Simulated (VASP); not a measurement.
## MnO2 (Pyrolusite): the relaxed cell at several levels

Which functional gives the lattice of MnO2 (Pyrolusite) as experiment finds it, and is a dearer one worth its cost? The levels: PBE, LDA, r2SCAN and PBE + D3(BJ). The start is a cell from a database of measured crystal structures.

Main program and level: VASP 6.6.1; PBE, spin-polarised from a ferromagnetic start; plane waves and PAW (Mn_pv, O), in the first sound run; inputs show where later runs differ.

Experimental background.

“Micromotors of MnO2 for the Recovery of Microplastics” (2024, pmc:10821339) reports for MnO2, beta-MnO2 (pyrolusite, rutile type), tetragonal, by powder XRD, Rietveld refinement (hydrothermal synthesis at 210 C, prismatic crystals 2-3 um long): lattice constant a (a = b, tetragonal cell) 4.4001 ± 0.0001 Å; lattice constant c (c, tetragonal cell) 2.8739 ± 0.0001 Å [identical c value is printed for the alpha-MnO2 sample, so a copying error in one of them …].

## Step 1: The starting structure

Before any relaxation, the start is as follows. The structure is tetragonal, space group P4_2/mnm (No. 136). The conventional cell has a = 4.404 Å, b = 4.404 Å, c = 2.877 Å, α = 90.00°, β = 90.00°, γ = 90.00°. Nearest to Mn lie 6 O at 1.88 to 1.90 Å. O has 3 Mn at 1.88 to 1.90 Å nearest. Farther neighbours and most contacts between anions are not listed.

Structure file:

```
Mn O
1.0
     4.40410    0.00000    0.00000
     0.00000    4.40410    0.00000
     0.00000    0.00000    2.87650
Mn O
2 4
Direct
  0.00000 0.00000 0.00000
  0.50000 0.50000 0.50000
  0.30460 0.30460 0.00000
  0.19540 0.80460 0.50000
  0.69540 0.69540 0.00000
  0.80460 0.19540 0.50000
```

## Step 2: Relaxation with PBE

The start need not lie at this functional's minimum. ISIF = 3 frees volume, shape and positions, and EDIFFG sets the threshold on forces and stress at which the search stops. PBE, the usual starting point, adds the gradient of the density.

Contents of INCAR:

```
SYSTEM = MnO2
PREC = Accurate
ENCUT = 560
EDIFF = 1E-06
NELM = 100
ISMEAR = -1
SIGMA = 0.05
LREAL = .FALSE.
ALGO = Normal
GGA = PE
NBANDS = 39
ISPIN = 2
MAGMOM = 4 4 0 0 0 0
LASPH = .TRUE.
LMAXMIX = 4
LORBIT = 11
LWAVE = .FALSE.
LCHARG = .FALSE.
KPAR = 2
IBRION = 2
NSW = 60
ISIF = 3
EDIFFG = -0.01
```

Contents of POSCAR:

```
MnO2
1.0
    4.4041000000      0.0000000000      0.0000000000
    0.0000000000      4.4041000000      0.0000000000
    0.0000000000      0.0000000000      2.8765000000
Mn O
2 4
Direct
    0.0000000000      0.0000000000      0.0000000000
    0.5000000000      0.5000000000      0.5000000000
    0.3046000000      0.3046000000      0.0000000000
    0.1954000000      0.8046000000      0.5000000000
    0.6954000000      0.6954000000      0.0000000000
    0.8046000000      0.1954000000      0.5000000000
```

Contents of KPOINTS:

```
Automatic mesh
0
Gamma
6 6 9
0 0 0
```

The projector-augmented-wave data sets are Mn_pv and O (PBE family, release 64).

Launch:

```bash
$ mpirun -np 2 vasp_std
```

The program printed:

```text
[banner, memory and clock lines left out]
running    2 mpi-ranks, on    1 nodes
 distrk:  each k-point on    1 cores,    2 groups
 distr:  one band on    1 cores,    1 groups

 POSCAR found type information on POSCAR MnO
 POSCAR found :  2 types and       6 ions
 LDA part: xc-table for (Slater+PW92), standard interpolation
 POSCAR, INCAR and KPOINTS ok, starting setup
 FFT: planning ... GRIDC
 FFT: planning ... GRID_SOFT
 FFT: planning ... GRID
 WAVECAR not read
 entering main loop
       N       E                     dE             d eps       ncg     rms          rms(c)
DAV:   1     0.640491701273E+03    0.64049E+03   -0.28421E+04  7968   0.164E+03
DAV:   2    -0.396810665533E+01   -0.64446E+03   -0.58776E+03  8024   0.482E+02
DAV:   3    -0.629217313031E+02   -0.58954E+02   -0.57888E+02  8773   0.156E+02
DAV:   4    -0.639308329271E+02   -0.10091E+01   -0.10074E+01  8864   0.216E+01
DAV:   5    -0.639398977989E+02   -0.90649E-02   -0.90644E-02  8500   0.212E+00    0.450E+01
DAV:   6    -0.589969777912E+02    0.49429E+01   -0.82477E+01  9534   0.912E+01    0.552E+01
DAV:   7    -0.504086304886E+02    0.85883E+01   -0.60961E+01  8606   0.957E+01    0.220E+01
DAV:   8    -0.483823090812E+02    0.20263E+01   -0.52389E+00  8347   0.197E+01    0.100E+01
DAV:   9    -0.476982413314E+02    0.68407E+00   -0.11740E+00 10139   0.129E+01    0.372E+00
DAV:  10    -0.477062043532E+02   -0.79630E-02   -0.29700E-01  8759   0.328E+00    0.206E+00
DAV:  11    -0.476983849159E+02    0.78194E-02   -0.34697E-02  8864   0.150E+00    0.812E-01
DAV:  12    -0.476987438629E+02   -0.35895E-03   -0.42726E-03  8570   0.619E-01    0.353E-01
DAV:  13    -0.476981134830E+02    0.63038E-03   -0.61733E-04  8907   0.300E-01    0.152E-01
DAV:  14    -0.476979670151E+02    0.14647E-03   -0.63093E-04  8697   0.257E-01    0.311E-02
DAV:  15    -0.476979759595E+02   -0.89444E-05   -0.60019E-05  8673   0.518E-02    0.258E-02
DAV:  16    -0.476979756097E+02    0.34983E-06   -0.10498E-05  8549   0.266E-02    0.156E-02
DAV:  17    -0.476979755091E+02    0.10059E-06   -0.16259E-06  6015   0.144E-02
   1 F= -.47697976E+02 E0= -.47696106E+02  d E =-.476980E+02  mag=     5.9921
 curvature:   0.00 expect dE= 0.000E+00 dE for cont linesearch  0.000E+00
 trial: gam= 0.00000 g(F)=  0.610E-03 g(S)=  0.877E-01 ort = 0.000E+00 (trialstep = 0.100E+01)
 search vector abs. value=  0.883E-01
 bond charge predicted
       N       E                     dE             d eps       ncg     rms          rms(c)
DAV:   1    -0.491193792704E+02   -0.14214E+01   -0.20080E+01  8607   0.447E+01    0.126E+01
DAV:   2    -0.501950974532E+02   -0.10757E+01   -0.15065E+01  8752   0.491E+01    0.187E+01
DAV:   3    -0.477996644705E+02    0.23954E+01   -0.17343E+00  9163   0.205E+01    0.390E+00
DAV:   4    -0.477386744077E+02    0.60990E-01   -0.90828E-01  9748   0.792E+00    0.252E+00
DAV:   5    -0.477075815764E+02    0.31093E-01   -0.16869E-01  8444   0.412E+00    0.731E-01
DAV:   6    -0.477058225378E+02    0.17590E-02   -0.23452E-02  9185   0.100E+00    0.471E-01
DAV:   7    -0.477040871629E+02    0.17354E-02   -0.70672E-03  8780   0.919E-01    0.152E-01
DAV:   8    -0.477040676747E+02    0.19488E-04   -0.86569E-04  8591   0.186E-01    0.485E-02
DAV:   9    -0.477040810489E+02   -0.13374E-04   -0.38424E-05  9063   0.744E-02    0.289E-02
DAV:  10    -0.477040809969E+02    0.52056E-07   -0.10185E-05  8563   0.319E-02    0.114E-02
DAV:  11    -0.477040808679E+02    0.12896E-06   -0.15318E-06  6153   0.162E-02
   2 F= -.47704081E+02 E0= -.47701222E+02  d E =-.610536E-02  mag=     5.9995
[...]
3 F= -.47721330E+02 E0= -.47719147E+02  d E =-.233546E-01  mag=     5.9979
[...]
4 F= -.47723716E+02 E0= -.47721647E+02  d E =-.238605E-02  mag=     5.9975
[...]
5 F= -.47723718E+02 E0= -.47721650E+02  d E =-.238779E-02  mag=     5.9975
[...]
6 F= -.47723715E+02 E0= -.47721639E+02  d E =-.238460E-02  mag=     5.9975
 curvature:  -0.45 expect dE=-0.830E-04 dE for cont linesearch -0.247E-05
 ZBRENT: accuracy reached
 trial: gam= 0.00329 g(F)=  0.758E-04 g(S)=  0.107E-03 ort = 0.176E-03 (trialstep = 0.898E+00)
 search vector abs. value=  0.184E-03
 bond charge predicted
       N       E                     dE             d eps       ncg     rms          rms(c)
DAV:   1    -0.477239945577E+02   -0.27991E-03   -0.22367E-02  7905   0.909E-01    0.119E-01
DAV:   2    -0.477238764420E+02    0.11812E-03   -0.40022E-04  8990   0.155E-01    0.737E-02
DAV:   3    -0.477238451494E+02    0.31293E-04   -0.69069E-05  8847   0.985E-02    0.571E-02
DAV:   4    -0.477238282840E+02    0.16865E-04   -0.41273E-05  9593   0.772E-02    0.236E-02
DAV:   5    -0.477238278187E+02    0.46532E-06   -0.70083E-06  8046   0.283E-02
   7 F= -.47723828E+02 E0= -.47721751E+02  d E =-.113125E-03  mag=     5.9973
 trial-energy change:   -0.000113  1 .order   -0.000116   -0.000164   -0.000068
 step:   1.5333(harm=  1.5333)  dis= 0.00102  next Energy=   -47.723855 (dE=-0.140E-03)
 reached required accuracy - stopping structural energy minimisation
```

Run time: 7 min. Hardware: 2 MPI ranks of Intel Xeon Platinum 8259CL at 2.50GHz (Skylake/Cascade Lake), shared host; peak memory 0.6 GiB.

Lines that name or quote the potential files are left out of all logs, and their timing lines are given in words.

OUTCAR, selected parts (step 2):

```text
ion  position               nearest neighbor table
   1  0.000  0.000  0.000-   4 1.88   6 1.88   4 1.88   6 1.88   5 1.90   3 1.90
   2  0.500  0.500  0.500-   3 1.88   5 1.88   3 1.88   5 1.88   4 1.90   6 1.90
   3  0.305  0.305  0.000-   2 1.88   2 1.88   1 1.90
   4  0.195  0.805  0.500-   1 1.88   1 1.88   2 1.90
   5  0.695  0.695  0.000-   2 1.88   2 1.88   1 1.90
   6  0.805  0.195  0.500-   1 1.88   1 1.88   2 1.90

  LATTYP: Found a simple tetragonal cell.
 ALAT       =     4.4041000000
 C/A-ratio  =     0.6531413910

 Subroutine GETGRP returns: Found 16 space group operations
 (whereof  8 operations were pure point group operations)

The static configuration has the point symmetry D_2h.
 The point group associated with its full space group is D_4h.

 Found     50 irreducible k-points:

   k-points           NKPTS =     50   k-points in BZ     NKDIM =     50   number of bands    NBANDS=     39

   dimension x,y,z NGX =    36 NGY =   36 NGZ =   24
   dimension x,y,z NGXF=    72 NGYF=   72 NGZF=   48

   ENCUT  =  560.0 eV  41.16 Ry    6.42 a.u.   8.50  8.50  5.55*2*pi/ulx,y,z

   NELECT =      50.0000    total number of electrons

 k-points in reciprocal lattice and weights: Automatic mesh
   0.00000000  0.00000000  0.00000000       0.003
   0.16666667  0.00000000  0.00000000       0.012
   0.33333333  0.00000000  0.00000000       0.012
   0.50000000  0.00000000  0.00000000       0.006
   0.16666667  0.16666667  0.00000000       0.012
   0.33333333  0.16666667  0.00000000       0.025
   0.50000000  0.16666667  0.00000000       0.012
   0.33333333  0.33333333  0.00000000       0.012
   0.50000000  0.33333333  0.00000000       0.012
[...]
0.50000000  0.33333333  0.44444444       0.025
   0.50000000  0.50000000  0.44444444       0.006

 average (electrostatic) potential at core
       1 -71.0393       2 -71.0393       3 -70.2439       4 -70.2439       5 -70.2439
       6 -70.2439

 E-fermi :   5.0768

 spin component 1
 k-point     1 :       0.0000    0.0000    0.0000
  band No.  band energies     occupation
    ...
     25       3.8558      1.00000
     26       3.8558      1.00000
     27       4.4242      1.00000
     28       4.7807      0.99733
     29       4.8549      0.98832
     30       7.7180      0.00000
     31       7.7180      0.00000
     32       8.3460      0.00000
     33      12.4901      0.00000
     34      15.9971      0.00000
    ...

 k-point     2 :       0.1667    0.0000    0.0000
  band No.  band energies     occupation
    ...
     24       3.5953      1.00000
     25       3.6058      1.00000
     26       3.7605      1.00000
     27       4.3449      1.00000
     28       4.7809      0.99732
     29       5.3272      0.00664
     30       7.6525      0.00000
     31       7.6754      0.00000
     32       8.2224      0.00000
     33      12.8718      0.00000
    ...

 k-point     3 :       0.3333    0.0000    0.0000
  band No.  band energies     occupation
    ...
     24       3.4151      1.00000
     25       3.6090      1.00000
     26       3.7576      1.00000
     27       4.2434      1.00000
     28       4.5877      0.99994
     29       6.2503      0.00000
     30       7.5333      0.00000
     31       7.5754      0.00000
     32       7.8218      0.00000
     33      13.8045      0.00000
    ...

 k-point     4 :       0.5000    0.0000    0.0000
  band No.  band energies     occupation
    ...
     24       3.4275      1.00000
     25       3.6380      1.00000
     26       3.6380      1.00000
     27       4.3568      1.00000
     28       4.3568      1.00000
     29       7.1369      0.00000
     30       7.1369      0.00000
     31       7.4991      0.00000
     32       7.4991      0.00000
     33      14.8719      0.00000
    ...

 k-point     5 :       0.1667    0.1667    0.0000
  band No.  band energies     occupation
    ...
     24       3.3305      1.00000
     25       3.7126      1.00000
     26       3.9691      1.00000
     27       4.3034      1.00000
     28       4.8113      0.99508
     29       5.5081      0.00018
     30       7.5555      0.00000
     31       7.7102      0.00000
     32       8.0807      0.00000
     33      13.2319      0.00000
    ...

 k-point     6 :       0.3333    0.1667    0.0000
  band No.  band energies     occupation
    ...
     24       3.2565      1.00000
     25       3.6144      1.00000
     26       3.7384      1.00000
     27       4.4195      1.00000
     28       4.7613      0.99819
     29       6.1552      0.00000
     30       7.4954      0.00000
     31       7.6459      0.00000
     32       7.6547      0.00000
     33      14.1091      0.00000
    ...

  Total        0.0401157      0.0401157     -0.0403682      0.0000000      0.0000000      0.0000000
  in kB        1.1238208      1.1238208     -1.1308962      0.0000000      0.0000000      0.0000000
  external PRESSURE =       0.3722485 kB  Pullay stress =       0.0000000 kB

  energy-cutoff  :      560.00
  volume of cell :       57.19
      direct lattice vectors                 reciprocal lattice vectors
     4.454326681  0.000000000  0.000000000     0.224500822 -0.000000000  0.000000000
     0.000000000  4.454326681  0.000000000    -0.000000000  0.224500822  0.000000000
     0.000000000  0.000000000  2.882459815     0.000000000  0.000000000  0.346925912

 POSITION                                       TOTAL-FORCE (eV/Angst)
 -----------------------------------------------------------------------------------
      4.45433      0.00000      0.00000         0.000000      0.000000     -0.000000
      2.22716      2.22716      1.44123         0.000000      0.000000     -0.000000
      1.36047      1.36047      0.00000        -0.002737     -0.002737      0.000000
      0.86669      3.58763      1.44123         0.002737     -0.002737     -0.000000
      3.09386      3.09386      0.00000         0.002737      0.002737     -0.000000
      3.58763      0.86669      1.44123        -0.002737      0.002737     -0.000000
 -----------------------------------------------------------------------------------
    total drift:                                0.000000      0.000000     -0.000000

  FREE ENERGIE OF THE ION-ELECTRON SYSTEM (eV)
  ---------------------------------------------------
  free  energy   TOTEN  =       -47.7238278187 eV

  energy  without entropy=      -47.7196741868  energy(sigma->0) =      -47.72175100

 reached required accuracy - stopping structural energy minimisation

 total charge
# of ion       s       p       d       tot
------------------------------------------
    1        0.342   6.444   4.873  11.658
    2        0.342   6.444   4.873  11.658
    3        1.566   3.450   0.000   5.016
    4        1.566   3.450   0.000   5.016
    5        1.566   3.450   0.000   5.016
    6        1.566   3.450   0.000   5.016
--------------------------------------------------
tot          6.950  26.687   9.745  43.382

 magnetization (x)
# of ion       s       p       d       tot
------------------------------------------
    1        0.017   0.028   2.667   2.712
    2        0.017   0.028   2.667   2.712
    3        0.001   0.088   0.000   0.089
    4        0.001   0.088   0.000   0.089
    5        0.001   0.088   0.000   0.089
    6        0.001   0.088   0.000   0.089
--------------------------------------------------
tot          0.038   0.408   5.334   5.780

[... 6 further parts left out ...]
```

CONTCAR:

```
MnO2
   1.00000000000000
     4.4543266809625059    0.0000000000000000    0.0000000000000000
     0.0000000000000000    4.4543266809625059    0.0000000000000000
     0.0000000000000000    0.0000000000000000    2.8824598148662579
  Mn              O
     2     4
Direct
     1.0000000000000000    0.0000000000000000    0.0000000000000000
     0.5000000000000000    0.5000000000000000    0.5000000000000000
     0.3054266939554042    0.3054266939554042    0.0000000000000000
     0.1945733060445959    0.8054266939554040    0.5000000000000000
     0.6945733060445960    0.6945733060445960    0.0000000000000000
     0.8054266939554040    0.1945733060445959    0.5000000000000000
```

The magnetic state follows from one typed start and may not be the lowest. Experiment finds antiferromagnetic order in this phase (below 92.7 K, arxiv:2401.02109), so this ferromagnetic run describes another state. The run keeps the 16 symmetry operations of its start, so it cannot find a distortion of lower symmetry.

The steps of the relaxation:

```csv
step,energy less that of the first step (eV),largest force (eV/Å),pressure (GPa),volume (Å³)
1,0.0000,0.0562,5.40,55.79
2,-0.0061,0.1532,-4.74,58.36
3,-0.0234,0.1064,-0.22,57.16
4,-0.0257,0.0266,-0.06,57.20
5,-0.0257,0.0255,-0.07,57.19
6,-0.0257,0.0198,-0.01,57.19
7,-0.0259,0.0039,0.04,57.19
```

```csv
"conventional cell, symmetrised",before,after,change
a (Å),4.404,4.454,+1.1 %
b (Å),4.404,4.454,+1.1 %
c (Å),2.877,2.882,+0.2 %
volume (Å³/atom),9.30,9.53,+2.5 %
```

The relaxed structure:

```xyz
6
Lattice="4.4543 0.0000 0.0000 0.0000 4.4543 0.0000 0.0000 0.0000 2.8825" Properties=species:S:1:pos:R:3 pbc="T T T"
Mn    0.0000    0.0000    0.0000
Mn    2.2272    2.2272    1.4412
O     1.3605    1.3605    0.0000
O     0.8667    3.5876    1.4412
O     3.0939    3.0939    0.0000
O     3.5876    0.8667    1.4412
```

This step gave:

```yaml
electrons: 50
bands: 39
irreducible_k_points: 50
symmetry_operations: 16
free_energy_toten: -47.72 eV
energy_at_zero_smearing: -47.72 eV
fermi_energy: 5.077 eV
pressure: 0.03722 GPa
moment_of_the_cell_from_the_last_line_of_the_log: 5.997 μB
metallic: yes
scf_cycles_over_all_ionic_steps: 57
```

Spin moment in the PAW sphere by atom:

```csv
atom,spin moment in the PAW sphere (μB)
Mn1,2.71
Mn2,2.71
O3,0.09
O4,0.09
O5,0.09
O6,0.09
```

It ends with a largest force of 0.004 eV/Å and a pressure of 0.04 GPa. The volume lies +2.5 % from that of the database's start. The conventional cell has a = 4.454 and c = 2.882 Å. The largest moment is 2.71 μB.

(Part 1 of 3 ends here.)

[Lines on the potential files, build, host, timing and source positions are cut from VASP's logs without a mark.]

[Logs are printed without paths, hosts, clocks, repeated set-up lines and the standing remarks that a program may print on its own settings, such as how far it seeks lower states.]

[Hosts, paths, dates, database ids (printed as entryN), source tags and the programs' standing remarks are cut or masked in the printed files.]

[A measured line is paired with the nearest computed mode of its activity, which favours agreement.]

[In band tables of VASP the shares of atoms and orbitals are scaled to a sum of 1 inside the atoms' spheres.]
